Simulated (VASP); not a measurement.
# ZnGeAs2 (P-4m2) in VASP: notebook

Runs on ZnGeAs2. Level: PBEsol. Tasks: single point.

Everything below comes from runs of VASP 6.6.1. Logs are shortened: lines on timing, memory, paths and dates and some standing lists are left out, and cuts for length are marked.

## Step 1: The cell of the first run

It takes space group P-4m2 (No. 115, tetragonal). The conventional cell has a = 4.046 Å, b = 4.046 Å, c = 5.752 Å, α = 90.00°, β = 90.00°, γ = 90.00°. As (site symmetry 2mm) has 2 Zn at 2.46 Å and 2 Ge at 2.51 Å within 3.2 Å. Ge (site symmetry -4m2) has 4 As at 2.51 Å within 3.3 Å. Zn (site symmetry -4m2) has 4 As at 2.46 Å within 3.2 Å.

## Step 2: Single point, PBEsol

INCAR

```
PREC = Accurate
ENCUT = 500
EDIFF = 1E-6
ISMEAR = -1
SIGMA = 0.02
LREAL = False
LASPH = True
NELM = 120
ALGO = Normal
ISIF = 2
LWAVE = False
LCHARG = False
GGA = PS
NBANDS = 26
GGA_COMPAT = False
```

KPOINTS

```
Automatic mesh
0
Gamma
  8 8 6
```

POSCAR

```
ZnGeAs2
1.0
    4.0455380000      0.0000000000      0.0000000000
    0.0000000000      4.0455380000      0.0000000000
    0.0000000000      0.0000000000      5.7516540000
As Ge Zn
2 1 1
Direct
    0.0000000000      0.5000000000      0.2425010000
    0.5000000000      0.0000000000      0.7574990000
    0.0000000000      0.0000000000      0.5000000000
    0.5000000000      0.5000000000      0.0000000000
```

Potentials or basis: VASP PAW PBE potentials, release 64 (As, Ge_d, Zn).

On the command line:

```sh
$ cat potpaw_PBE.64/As/POTCAR potpaw_PBE.64/Ge_d/POTCAR potpaw_PBE.64/Zn/POTCAR > POTCAR
$ mpirun -np 1 vasp_std > vasp.out
```

OUTCAR:

```text
PREC = Accurate
   ENCUT = 500
   EDIFF = 1E-6
   ISMEAR = -1
   LREAL = False
   LASPH = True
   NELM = 120
   ISIF = 2
   GGA = PS

 ion  position               nearest neighbor table
   1  0.000  0.500  0.243-   4 2.46   4 2.46   3 2.51   3 2.51
   2  0.500  0.000  0.757-   4 2.46   4 2.46   3 2.51   3 2.51
   3  0.000  0.000  0.500-   1 2.51   2 2.51   1 2.51   2 2.51
   4  0.500  0.500  0.000-   1 2.46   2 2.46   2 2.46   1 2.46

  LATTYP: Found a simple tetragonal cell.
 ALAT       =     4.0455380000
 C/A-ratio  =     1.4217278394

  Lattice vectors:

 A1 = (   4.0455380000,   0.0000000000,   0.0000000000)
 A2 = (   0.0000000000,   4.0455380000,   0.0000000000)
 A3 = (   0.0000000000,   0.0000000000,   5.7516540000)

Analysis of symmetry for initial positions (statically):
=====================================================================
 Subroutine PRICEL returns:
 Original cell was already a primitive cell.

 Routine SETGRP: Setting up the symmetry group for a
 simple tetragonal supercell.

 Subroutine GETGRP returns: Found  8 space group operations
 (whereof  8 operations were pure point group operations)
 out of a pool of 16 trial point group operations.

The static configuration has the point symmetry D_2d.

Analysis of symmetry for dynamics (positions and initial velocities):
=====================================================================
 Subroutine PRICEL returns:
 Original cell was already a primitive cell.

 Routine SETGRP: Setting up the symmetry group for a
 simple tetragonal supercell.

 Subroutine GETGRP returns: Found  8 space group operations
 (whereof  8 operations were pure point group operations)
 out of a pool of 16 trial point group operations.

The dynamic configuration has the point symmetry D_2d.

 Subroutine INISYM returns: Found  8 space group operations
 (whereof  8 operations are pure point group operations),
 and found     1 'primitive' translations

----------------------------------------------------------------------------------------

                                     Primitive cell

  volume of cell :      94.1337

  direct lattice vectors                    reciprocal lattice vectors
     4.045538000  0.000000000  0.000000000     0.247185912  0.000000000  0.000000000
     0.000000000  4.045538000  0.000000000     0.000000000  0.247185912  0.000000000
     0.000000000  0.000000000  5.751654000     0.000000000  0.000000000  0.173863031

  length of vectors
     4.045538000  4.045538000  5.751654000     0.247185912  0.247185912  0.173863031

  position of ions in fractional coordinates (direct lattice)
     0.000000000  0.500000000  0.242501000
     0.500000000  0.000000000  0.757499000
     0.000000000  0.000000000  0.500000000
     0.500000000  0.500000000  0.000000000

  ion indices of the primitive-cell ions
   primitive index   ion index
                 1           1
                 2           2
                 3           3
                 4           4

----------------------------------------------------------------------------------------

 KPOINTS: Automatic mesh

Automatic generation of k-mesh.
 Grid dimensions read from file:
 generate k-points for:    8    8    6

 Generating k-lattice:

  Cartesian coordinates                     Fractional coordinates (reciprocal lattice)
     0.030898239  0.000000000  0.000000000     0.125000000  0.000000000  0.000000000
     0.000000000  0.030898239  0.000000000     0.000000000  0.125000000  0.000000000
     0.000000000  0.000000000  0.028977172     0.000000000  0.000000000  0.166666667

  Length of vectors
     0.030898239  0.030898239  0.028977172

  Shift w.r.t. Gamma in fractional coordinates (k-lattice)
     0.000000000  0.000000000  0.000000000

 Subroutine IBZKPT returns following result:
 ===========================================

 Found     60 irreducible k-points:

 Following reciprocal coordinates:
            Coordinates               Weight
  0.000000  0.000000  0.000000      1.000000
  0.125000  0.000000  0.000000      4.000000
  0.250000  0.000000  0.000000      4.000000
  0.375000  0.000000  0.000000      4.000000
  0.500000  0.000000  0.000000      2.000000
  0.125000  0.125000  0.000000      4.000000
[... 16 lines left out ...]
  0.375000  0.125000  0.166667     16.000000
  0.500000  0.125000  0.166667      8.000000
 [... further k-points ...]
   k-points           NKPTS =     60   k-points in BZ     NKDIM =     60   number of bands    NBANDS=     26
   number of dos      NEDOS =    301   number of ions     NIONS =      4
   total plane-waves  NPLWV =  37800
   dimension x,y,z NGX =    30 NGY =   30 NGZ =   42
   dimension x,y,z NGXF=    60 NGYF=   60 NGZF=   84
   ions per type =               2   1   1
   NGX,Y,Z   is equivalent  to a cutoff of  12.33, 12.33, 12.14 a.u.
   NGXF,Y,Z  is equivalent  to a cutoff of  24.66, 24.66, 24.28 a.u.
 SYSTEM =  unknown system
   PREC   = accura    normal or accurate (medium, high low for compatibility)
   ISTART =      0    job   : 0-new  1-cont  2-samecut
   ICHARG =      2    charge: 1-file 2-atom 10-const
   ISPIN  =      1    spin polarized calculation?
   LNONCOLLINEAR =      F non collinear calculations
   LSORBIT =      F    spin-orbit coupling
   LASPH  =      T    aspherical Exc in radial PAW
   ENCUT  =  500.0 eV  36.75 Ry    6.06 a.u.   7.38  7.38 10.49*2*pi/ulx,y,z
   NELM   =    120;   NELMIN=  2; NELMDL= -5     # of ELM steps
   EDIFF  = 0.1E-05   stopping-criterion for ELM
   LREAL  =      F    real-space projection
   EDIFFG = 0.1E-04   stopping-criterion for IOM
   NSW    =      0    number of steps for IOM
   IBRION =     -1    ionic relax: 0-MD 1-quasi-New 2-CG
   NFREE  =      0    steps in history (QN), initial steepest desc. (CG)
   ISIF   =      2    stress and relaxation
   ISYM   =      2    0-nonsym 1-usesym 2-fastsym
   POTIM  = 0.5000    time-step for ionic-motion
   TEBEG  =    0.0;   TEEND  =   0.0 temperature during run
   PSTRESS=    0.0 pullay stress
   NELECT =      36.0000    total number of electrons
   NUPDOWN=      -1.0000    fix difference up-down
   EMIN   =  10.00;   EMAX   =-10.00  energy-range for DOS
   EFERMI =   0.00;   METHOD = LEGACY
   ISMEAR =    -1;   SIGMA  =   0.02  broadening in eV -4-tet -1-fermi 0-gaus
   EFERMI_NEDOS =   21; number of points for ismear=-14 and -15
   IALGO  =     38    algorithm
   IMIX   =      4    mixing-type and parameters
     AMIX     =   0.40;   BMIX     =  1.00
     AMIX_MAG =   1.60;   BMIX_MAG =  1.00
  volume/ion in A,a.u.               =      23.53       158.81
  Fermi-wavevector in a.u.,A,eV,Ry     =   1.188303  2.245567 19.212300  1.412064
  Thomas-Fermi vector in A             =   2.324436
   LORBIT       =      0    0 simple, 1 ext, 2 COOP (PROOUT), +10 PAW based schemes
   GGA     = PS    functional components
   LHFCALC =     F    Hartree Fock is set to
   AEXX    =    0.0000 exact exchange contribution
   IVDW    =     0    specifies the selected vdW correction
   LEPSILON=     F    determine dielectric tensor
   LRPA    =     F    only Hartree local field effects (RPA)
 non-spin polarized calculation
  energy-cutoff  :      500.00
  volume of cell :       94.13
 maximum number of plane-waves:      2425
 NGX is ok and might be reduce to    30
   NGX = 15   NGY = 15   NGZ = 21

 number of electron      35.9999982 magnetization

 Free energy of the ion-electron system (eV)
  ---------------------------------------------------
  ext. energy  EPLUGINS =         0.00000000
  ---------------------------------------------------
  free energy    TOTEN  =       -17.11260602 eV

  energy without entropy =      -17.11219649  energy(sigma->0) =      -17.11240125

 E-fermi :   3.1310     XC(G=0):  -9.5508

 val. band max:        3.1178294663   @ k =   0.1250   0.0000   0.0000
 cond. band min:       3.1682047845   @ k =   0.0000   0.0000   0.0000
 fundamental gap:      0.0503753182
 Fermi energy:         3.1309873408

 k-point     1 :       0.0000    0.0000    0.0000
  band No.  band energies     occupation
      1     -21.8856      2.00000
      2     -21.8856      2.00000
      3     -21.8848      2.00000
      4     -21.8743      2.00000
      5     -21.8581      2.00000
      6      -9.8377      2.00000
[... 18 lines left out ...]
     25      10.1768      0.00000
     26      12.7597      0.00000

 k-point     2 :       0.1250    0.0000    0.0000
  band No.  band energies     occupation
      1     -21.8866      2.00000
      2     -21.8855      2.00000
      3     -21.8835      2.00000
      4     -21.8741      2.00000
      5     -21.8583      2.00000
      6      -9.7341      2.00000
[... 18 lines left out ...]
     25      10.7456      0.00000
     26      11.8104      0.00000

 k-point     3 :       0.2500    0.0000    0.0000
  band No.  band energies     occupation
      1     -21.8881      2.00000
      2     -21.8855      2.00000
      3     -21.8816      2.00000
      4     -21.8734      2.00000
      5     -21.8587      2.00000
      6      -9.4383      2.00000
[... 18 lines left out ...]
     25      10.7570      0.00000
     26      10.9152      0.00000

 k-point     4 :       0.3750    0.0000    0.0000
  band No.  band energies     occupation
      1     -21.8893      2.00000
      2     -21.8854      2.00000
      3     -21.8802      2.00000
      4     -21.8724      2.00000
      5     -21.8592      2.00000
      6      -9.0145      2.00000
[... 18 lines left out ...]
     25       9.9659      0.00000
     26      10.1827      0.00000
[... 496 lines left out ...]
      1     -21.8880      2.00000
      2     -21.8863      2.00000
      3     -21.8805      2.00000
      4     -21.8733      2.00000
      5     -21.8589      2.00000
      6      -9.2701      2.00000
[... 18 lines left out ...]
     25       9.0446      0.00000
     26      10.6471      0.00000

 k-point    23 :       0.3750    0.1250    0.1667
  band No.  band energies     occupation
      1     -21.8893      2.00000
      2     -21.8862      2.00000
      3     -21.8790      2.00000
      4     -21.8724      2.00000
      5     -21.8594      2.00000
      6      -8.8630      2.00000
[... 18 lines left out ...]
     25       9.7599      0.00000
     26      10.2453      0.00000

 k-point    24 :       0.5000    0.1250    0.1667
  band No.  band energies     occupation
      1     -21.8898      2.00000
      2     -21.8862      2.00000
      3     -21.8785      2.00000
      4     -21.8719      2.00000
      5     -21.8596      2.00000
      6      -8.5935      2.00000
[... 18 lines left out ...]
     25       9.3022      0.00000
     26       9.8628      0.00000

 [... further k-points ...]

------------------------ aborting loop because EDIFF is reached ----------------------------------------

  FORCE on cell =-STRESS in cart. coord.  units (eV):
  Direction    XX          YY          ZZ          XY          YZ          ZX
  --------------------------------------------------------------------------------------
  -------------------------------------------------------------------------------------
  Total       -1.6985791     -1.6985791     -1.7454302      0.0000000      0.0000000      0.0000000
  in kB      -28.9101964    -28.9101964    -29.7076129      0.0000000      0.0000000      0.0000000
  external PRESSURE =     -29.1760019 kB  Pullay stress =       0.0000000 kB

 VOLUME and BASIS-vectors are now :
 -----------------------------------------------------------------------------
  energy-cutoff  :      500.00
  volume of cell :       94.13
      direct lattice vectors                 reciprocal lattice vectors
     4.045538000  0.000000000  0.000000000     0.247185912  0.000000000  0.000000000
     0.000000000  4.045538000  0.000000000     0.000000000  0.247185912  0.000000000
     0.000000000  0.000000000  5.751654000     0.000000000  0.000000000  0.173863031

 POSITION                                       TOTAL-FORCE (eV/Angst)
 -----------------------------------------------------------------------------------
      0.00000      2.02277      1.39478         0.000000      0.000000     -0.045434
      2.02277      0.00000      4.35687         0.000000      0.000000      0.045434
      0.00000      0.00000      2.87583        -0.000000      0.000000      0.000000
      2.02277      2.02277      0.00000         0.000000     -0.000000      0.000000
 -----------------------------------------------------------------------------------
    total drift:                                0.000000      0.000000      0.000000

  FREE ENERGIE OF THE ION-ELECTRON SYSTEM (eV)
  ---------------------------------------------------
  free  energy   TOTEN  =       -17.1126060197 eV

  energy  without entropy=      -17.1121964898  energy(sigma->0) =      -17.11240125
```

It took 2.4 min on 1 thread of Intel Xeon 8481C, shared host; peak memory 0.29 GiB.

Results:

```yaml
Free_energy: -17.1126 eV
Pressure: -2.9 GPa
Largest_force: 0.045 eV/Å
Band_gap_on_the_k_mesh: zero (bands 18 and 19 overlap by 0.54 eV)
```

Forces in eV/Å, atoms in the order of the input:
```
As   0.000  0.000 -0.045
As   0.000  0.000  0.045
Ge   0.000  0.000  0.000
Zn   0.000  0.000  0.000
```

Caveat: the PAW data sets were made with another functional, which shifts forces and pressure a little.

## Step 3: Single point, PBEsol

This run uses another cell than the first one, of 24.24 Å³/atom.

INCAR is that of step 2.

KPOINTS

```
regular mesh
0
Gamma
  8 8 6
```

POSCAR

```
ZnGeAs2
1.0
    4.0855954368      0.0000000000      0.0000000000
    0.0000000000      4.0855954368      0.0000000000
    0.0000000000      0.0000000000      5.8086047731
As Ge Zn
2 1 1
Direct
    0.0000000000      0.5000000000      0.2425010000
    0.5000000000      0.0000000000      0.7574990000
    0.0000000000      0.0000000000      0.5000000000
    0.5000000000      0.5000000000      0.0000000000
```

Potentials or basis: VASP PAW PBE potentials, release 64 (As, Ge_d, Zn).

On the command line:

```sh
$ cat potpaw_PBE.64/As/POTCAR potpaw_PBE.64/Ge_d/POTCAR potpaw_PBE.64/Zn/POTCAR > POTCAR
$ mpirun -np 1 vasp_std > vasp.out
```

Wall time 2.1 min (1 thread of Intel Xeon 8481C, shared host); peak memory 0.29 GiB.

Results (log left out):

| Item | Value |
| --- | --- |
| Free energy | -17.0481 eV |
| Pressure | -4.4 GPa |
| Largest force | 0.024 eV/Å |
| Band gap on the k mesh | zero (bands 18 and 19 overlap by 0.51 eV) |

Forces in eV/Å, atoms in the order of the input:
```
As   0.000  0.000 -0.024
As   0.000  0.000  0.024
Ge   0.000  0.000  0.000
Zn   0.000  0.000  0.000
```

Stress tensor (GPa, compression positive):
```
-4.38  0.00  0.00
 0.00 -4.38  0.00
 0.00  0.00 -4.50
```

Levels at points of the mesh, in eV from the Fermi level:
| k point | band 16 | band 17 | band 18 | band 19 | band 20 | band 21 |
| --- | --- | --- | --- | --- | --- | --- |
| (0.00, 0.00, 0.00) | -0.76 | -0.22 | 0.04 | 0.04 | 0.92 | 2.14 |
| (0.50, 0.00, 0.00) | -3.24 | -2.08 | -0.56 | 1.02 | 3.77 | 3.93 |
| (0.50, 0.50, 0.00) | -2.76 | -2.76 | -1.82 | 0.54 | 1.24 | 1.24 |
| (0.00, 0.00, 0.50) | -2.42 | -1.12 | -1.12 | 0.95 | 1.15 | 3.46 |
| (0.50, 0.00, 0.50) | -1.72 | -0.90 | -0.54 | -0.47 | 1.67 | 3.38 |
| (0.50, 0.50, 0.50) | -3.37 | -3.37 | -2.80 | 2.67 | 3.87 | 3.87 |

Caveat: the cell stands under tension; the PAW data sets were made with another functional, which shifts forces and pressure a little.

The gap in the log of VASP goes by the Fermi energy; the results here count the filled bands.